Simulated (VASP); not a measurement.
**TaSi2 under several levels and settings**

How do the results for TaSi2 move with the method? The steps: reference run and relaxing cell and atoms (RPBE + D3, through ASE). The start is a cell from a database of measured crystal structures.

Program: VASP 6.6.1. Level of theory: PBE; plane waves and PAW (Ta_pv, Si), in the first sound run; inputs show where later runs differ. Results are calculated unless marked as measured.

Report form: the programs' logs are mostly left out.

The database entry behind the starting cell has ideal inner coordinates that were not refined, so it need not match the best structure at ambient conditions.

## Step 1: Starting point

Symmetry: P6_222, No. 180, hexagonal system. Conventional cell: a = 4.780 Å, b = 4.780 Å, c = 6.564 Å, α = 90.00°, β = 90.00°, γ = 120.00°. Nearest to Ta lie 10 Si at 2.59 to 2.76 Å. Si has 5 Si at 2.59 to 2.76 Å and 5 Ta at 2.59 to 2.76 Å nearest. Farther neighbours are not listed.

As a file:

```
Ta Si
1.0
     4.78000    0.00000    0.00000
    -2.39000    4.13960    0.00000
     0.00000    0.00000    6.56400
Ta Si
3 6
Direct
  0.00000 0.50000 0.16667
  0.50000 0.50000 0.83333
  0.50000 0.00000 0.50000
  0.33330 0.16665 0.16667
  0.16665 0.83335 0.83333
  0.83335 0.66670 0.50000
  0.66670 0.83335 0.16667
  0.83335 0.16665 0.83333
  0.16665 0.33330 0.50000
```

## Step 2: Reference run

A single point gives energy, forces and stress at these settings. PBE, the usual starting point, adds the gradient of the density.

Input file INCAR:

```
SYSTEM = TaSi2
PREC = Accurate
ENCUT = 400
EDIFF = 1E-06
NELM = 100
ISMEAR = -1
SIGMA = 0.05
LREAL = .FALSE.
ALGO = Normal
GGA = PE
NBANDS = 37
LORBIT = 11
LWAVE = .FALSE.
LCHARG = .FALSE.
KPAR = 4
ISIF = 2
```

Input file POSCAR:

```
TaSi2
1.0
    4.7800000000      0.0000000000      0.0000000000
   -2.3900000000      4.1396014301      0.0000000000
    0.0000000000      0.0000000000      6.5640000000
Ta Si
3 6
Direct
    0.0000000000      0.5000000000      0.1666666667
    0.5000000000      0.5000000000      0.8333333333
    0.5000000000      0.0000000000      0.5000000000
    0.3333000000      0.1666500000      0.1666666667
    0.1666500000      0.8333500000      0.8333333333
    0.8333500000      0.6667000000      0.5000000000
    0.6667000000      0.8333500000      0.1666666667
    0.8333500000      0.1666500000      0.8333333333
    0.1666500000      0.3333000000      0.5000000000
```

Input file KPOINTS:

```
Automatic mesh
0
Gamma
7 7 4
0 0 0
```

The projector-augmented-wave data sets are Ta_pv and Si (PBE family, release 64).

The run is started by

```
mpirun -np 4 vasp_std
```

It took 9.4 s on 4 MPI ranks of Intel Xeon 6975P-C (Granite Rapids), shared host; peak memory 0.94 GiB; 35 s of CPU time.

This run has no spin polarisation. Its electron count is odd, so without a moment it is a metal by construction. At this level the cell is under a pressure of 3.6 GPa, so at these settings it is away from equilibrium.

Numbers from this step:

| Item | Value |
| --- | --- |
| SCF cycles | 14 |
| electrons | 57 |
| bands | 37 |
| irreducible k-points | 24 |
| symmetry operations | 12 |
| free energy (TOTEN) | -72.1033 eV |
| energy at zero smearing | -72.0865 eV |
| Fermi energy | 9.402 eV |
| pressure | 3.576 GPa |
| metallic | yes |

Force by atom:

| atom | x (eV/Å) | y (eV/Å) | z (eV/Å) | size |
| --- | --- | --- | --- | --- |
| Ta1 | 0.000 | 0.000 | 0.000 | 0.000 |
| Ta2 | 0.000 | 0.000 | 0.000 | 0.000 |
| Ta3 | 0.000 | 0.000 | 0.000 | 0.000 |
| Si4 | -0.683 | -0.395 | 0.000 | 0.789 |
| Si5 | -0.683 | 0.395 | 0.000 | 0.789 |
| Si6 | 0.000 | 0.789 | 0.000 | 0.789 |
| Si7 | 0.683 | 0.395 | 0.000 | 0.789 |
| Si8 | 0.683 | -0.395 | 0.000 | 0.789 |
| Si9 | 0.000 | -0.789 | 0.000 | 0.789 |

The pressure is 3.58 GPa and the largest force 0.789 eV/Å, so the cell is not at a minimum at these settings.

## Step 3: Relaxing cell and atoms (RPBE + D3, through ASE)

This step: RPBE with D3; plane waves and PAW (Ta_pv, Si) (VASP 6.6.1).

Properties are meant for the cell that this level of theory prefers, so cell and atoms are relaxed first (ISIF = 3) until forces and stress are small; EDIFFG sets the threshold. RPBE by itself binds more weakly than PBE and expands cells. A dispersion term adds the long-range attraction that semilocal functionals lack. D3 makes the C6 coefficients depend on coordination; zero damping switches the term off at short range.

Input file run.py:

```python
import numpy as np
from ase.calculators.vasp import Vasp
from ase import Atoms

atoms = Atoms(['Ta', 'Ta', 'Ta', 'Si', 'Si', 'Si', 'Si', 'Si', 'Si'],
              cell=[[4.78, 0.0, 0.0], [-2.39, 4.13960143, 0.0], [0.0, 0.0, 6.564]],
              scaled_positions=[[0.0, 0.5, 0.16666667], [0.5, 0.5, 0.83333333], [0.5, 0.0, 0.5], [0.3333, 0.16665, 0.16666667], [0.16665, 0.83335, 0.83333333], [0.83335, 0.6667, 0.5], [0.6667, 0.83335, 0.16666667], [0.83335, 0.16665, 0.83333333], [0.16665, 0.3333, 0.5]],
              pbc=True)

calc = Vasp(
    xc='rpbe',
    pp='PBE',
    prec='Accurate',
    encut=400,
    ediff=1e-06,
    nelm=100,
    ismear=0,
    sigma=0.05,
    lreal=False,
    algo='Normal',
    ivdw=11,
    nbands=37,
    lorbit=11,
    lwave=False,
    lcharg=False,
    kpar=4,
    ibrion=2,
    nsw=60,
    isif=3,
    ediffg=-0.01,
    pp_version='64',
    setups={'Ta': '_pv', 'Si': ''},
    kpts=(6, 6, 4),
    gamma=True,
    txt='vasp.out',
)
atoms.calc = calc

print("energy (eV):", round(atoms.get_potential_energy(), 6))
print("Fermi level (eV):", round(calc.get_fermi_level(), 4))
print("forces (eV/A):")
print(np.round(atoms.get_forces(), 4))
print("stress (GPa, Voigt, tension positive):", np.round(atoms.get_stress() * 160.21766, 3))
print("cell (A, degrees):", np.round(atoms.cell.cellpar(), 4))
print("volume (A^3):", round(atoms.get_volume(), 4))
print("positions:")
print(np.round(atoms.get_scaled_positions(), 5))
```

The run is started by

```
export ASE_VASP_COMMAND="mpirun -np 4 vasp_std"
python run.py
```

Run time: 44 s. Hardware: 4 MPI ranks; peak memory 1 GiB.

The k-mesh is coarse for a metal. The PAW data sets were made with PBE, which is usual practice but a small mismatch for other functionals. Dispersion corrections of this kind ignore metallic screening and tend to overbind metals. The run keeps the 12 symmetry operations of its start, so it cannot find a distortion of lower symmetry.

Step by step:

| step | energy less that of the first step (eV) | largest force (eV/Å) | pressure (GPa) | volume (Å³) |
| --- | --- | --- | --- | --- |
| 1 | 0.0000 | 0.8106 | -1.76 | 129.88 |
| 2 | -0.1367 | 0.3095 | 2.09 | 126.92 |
| 3 | -0.1372 | 0.2720 | 2.39 | 126.73 |
| 4 | -0.1659 | 0.1126 | -1.74 | 129.48 |
| 5 | -0.1723 | 0.0048 | -0.58 | 128.66 |
| 6 | -0.1738 | 0.0264 | 0.51 | 128.13 |
| 7 | -0.1766 | 0.0130 | 0.02 | 128.36 |
| 8 | -0.1764 | 0.0134 | 0.03 | 128.36 |
| 9 | -0.1765 | 0.0044 | -0.02 | 128.40 |

| conventional cell, symmetrised | before | after | change |
| --- | --- | --- | --- |
| a (Å) | 4.780 | 4.756 | -0.5 % |
| b (Å) | 4.780 | 4.756 | -0.5 % |
| c (Å) | 6.564 | 6.553 | -0.2 % |
| volume (Å³/atom) | 14.43 | 14.27 | -1.1 % |

The atoms that moved most (Å, as changes of fractional coordinates times the final cell):

| atom | dx | dy | dz | length |
| --- | --- | --- | --- | --- |
| Si6 | 0.000 | 0.064 | 0.000 | 0.064 |
| Si9 | 0.000 | -0.064 | 0.000 | 0.064 |
| Si7 | 0.055 | 0.032 | 0.000 | 0.064 |
| Si4 | -0.055 | -0.032 | 0.000 | 0.064 |
| Si5 | -0.055 | 0.032 | 0.000 | 0.064 |
| Si8 | 0.055 | -0.032 | 0.000 | 0.064 |

The relaxed structure:

```cif
data_structure
_symmetry_space_group_name_H-M 'P 1'
_symmetry_Int_Tables_number 1
_cell_length_a 4.7565
_cell_length_b 4.7565
_cell_length_c 6.5534
_cell_angle_alpha 90.000
_cell_angle_beta 90.000
_cell_angle_gamma 120.000
_cell_volume 128.40
loop_
_atom_site_label
_atom_site_type_symbol
_atom_site_fract_x
_atom_site_fract_y
_atom_site_fract_z
_atom_site_occupancy
Ta1 Ta 0.00000 0.50000 0.16667 1
Ta2 Ta 0.50000 0.50000 0.83333 1
Ta3 Ta 0.50000 0.00000 0.50000 1
Si4 Si 0.31775 0.15888 0.16667 1
Si5 Si 0.15888 0.84112 0.83333 1
Si6 Si 0.84112 0.68225 0.50000 1
Si7 Si 0.68225 0.84112 0.16667 1
Si8 Si 0.84112 0.15888 0.83333 1
Si9 Si 0.15888 0.31775 0.50000 1
```

This step gave:

- irreducible k-points: 21
- free energy (TOTEN): -73.5973 eV
- energy at zero smearing: -73.5956 eV
- Fermi energy: 9.599 eV
- pressure: -0.02455 GPa
- SCF cycles over all ionic steps: 64

It ends with a largest force of 0.004 eV/Å and a pressure of -0.02 GPa.

## Step 4: What came out

```
pressure (PBE, 7×7×4 mesh)                                                          : 3.58 GPa (xx, yy, zz: 2.61, 2.61, 5.51)
relaxed volume (RPBE + D3, 6×6×4 mesh)                                              : 14.27 Å³/atom
relaxed conventional cell a, b, c (RPBE + D3, 6×6×4 mesh)                           : 4.756, 4.756, 6.553 Å; angles 90.0, 90.0, 120.0°
space group after relaxing, within 0.02 Å (held by the run) (RPBE + D3, 6×6×4 mesh) : P6_222 (No. 180)
```

**Reading.** Total energies from different functionals or data sets have different zeros and can't be compared. Relaxing cell and atoms (RPBE + D3, through ASE): The cell shrank by 1.1 % in volume. First to last step the energy falls by 0.176 eV; the largest move, 0.06 Å, is that of Si6 and 5 other atoms alike. Spin-orbit coupling is left out, and with elements this heavy it would split and shift bands near the Fermi level. With an odd electron count and no spin the cell is a metal by construction. No search among competing phases was made, and a listed structure need not be the one stable at ambient conditions. All values are for a static lattice at zero temperature.

[Lines on the potential files, build, host, timing and source positions are cut from VASP's logs without a mark.]

[Logs are printed without paths, hosts, clocks, repeated set-up lines and the standing remarks that a program may print on its own settings, such as how far it seeks lower states.]

[Hosts, paths, dates, database ids (printed as entryN), source tags and the programs' standing remarks are cut or masked in the printed files.]

[A measured line is paired with the nearest computed mode of its activity, which favours agreement.]

[In band tables of VASP the shares of atoms and orbitals are scaled to a sum of 1 inside the atoms' spheres.]
